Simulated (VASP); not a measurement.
Write the native input for VASP 6.6.1 that does the following.

```yaml
Task: single point
Functional: PBEsol
Potentials_or_basis: VASP PAW PBE potentials, release 64 (K_sv, Hg)
Cutoff: 520 eV
k_mesh: 3 × 3 × 3
Occupations: methfessel-paxton, width 0.05 eV
Spin: no spin polarisation
Dipole_correction: no
Further_INCAR_settings: ALGO = Normal; EDIFF = 1e-06; NBANDS = 28
```

The structure of K3Hg lies in POSCAR:

```
K3Hg
1.0
    0.0225800000      4.5450000000      4.5190100000
    4.6754500000     -0.0764200000      4.6180100000
    4.5472700000      4.5158200000      0.0517600000
K Hg
3 1
Direct
    0.2513300000      0.2478600000      0.2576400000
    0.7566700000      0.7480600000      0.7436800000
    0.5048100000      0.5088400000      0.4930700000
    0.9926547892      1.0018032728      0.0043968312
```

The input as run:

INCAR

```
SYSTEM = K3Hg
PREC     = Accurate       ! precision mode
ENCUT    = 520            ! plane-wave cutoff, eV
EDIFF    = 1E-6           ! SCF threshold, eV
ISMEAR   = 1              ! smearing method
SIGMA    = 0.05           ! smearing width, eV
LREAL    = .False.        ! projectors in reciprocal space
LASPH    = .True.         ! aspherical terms in the spheres
NELM     = 100            ! most SCF steps
ALGO     = Normal         ! electronic algorithm
ISIF     = 2              ! what is computed and relaxed
LWAVE    = .False.        ! write WAVECAR
LCHARG   = .False.        ! write CHGCAR
GGA      = PS             ! functional
NBANDS   = 28             ! bands
```

KPOINTS

```
Automatic mesh
0
Gamma
  3 3 3
  0 0 0
```

Potentials or basis: VASP PAW PBE potentials, release 64 (K_sv, Hg).

Run with:

```console
$ cat potpaw_PBE.64/K_sv/POTCAR potpaw_PBE.64/Hg/POTCAR > POTCAR
$ mpirun -np 1 vasp_std > vasp.out
```

It gave:

```yaml
Pressure: -0.1 GPa
Largest_force: 0.069 eV/Å
Band_gap_on_the_k_mesh: zero (an odd number of electrons rules out a gap without spin polarisation)
```

Caveat: the k points lie up to 0.40 Å⁻¹ apart, too coarse for converged energies and pressures of a metal; the PAW data sets were made with another functional, which shifts forces and pressure a little; spin-orbit coupling is left out, which moves the levels of the heavy elements.

Wall time 60 s on 1 thread of Intel Xeon 6975P-C, with other jobs on the host, peak memory 0.35 GiB.
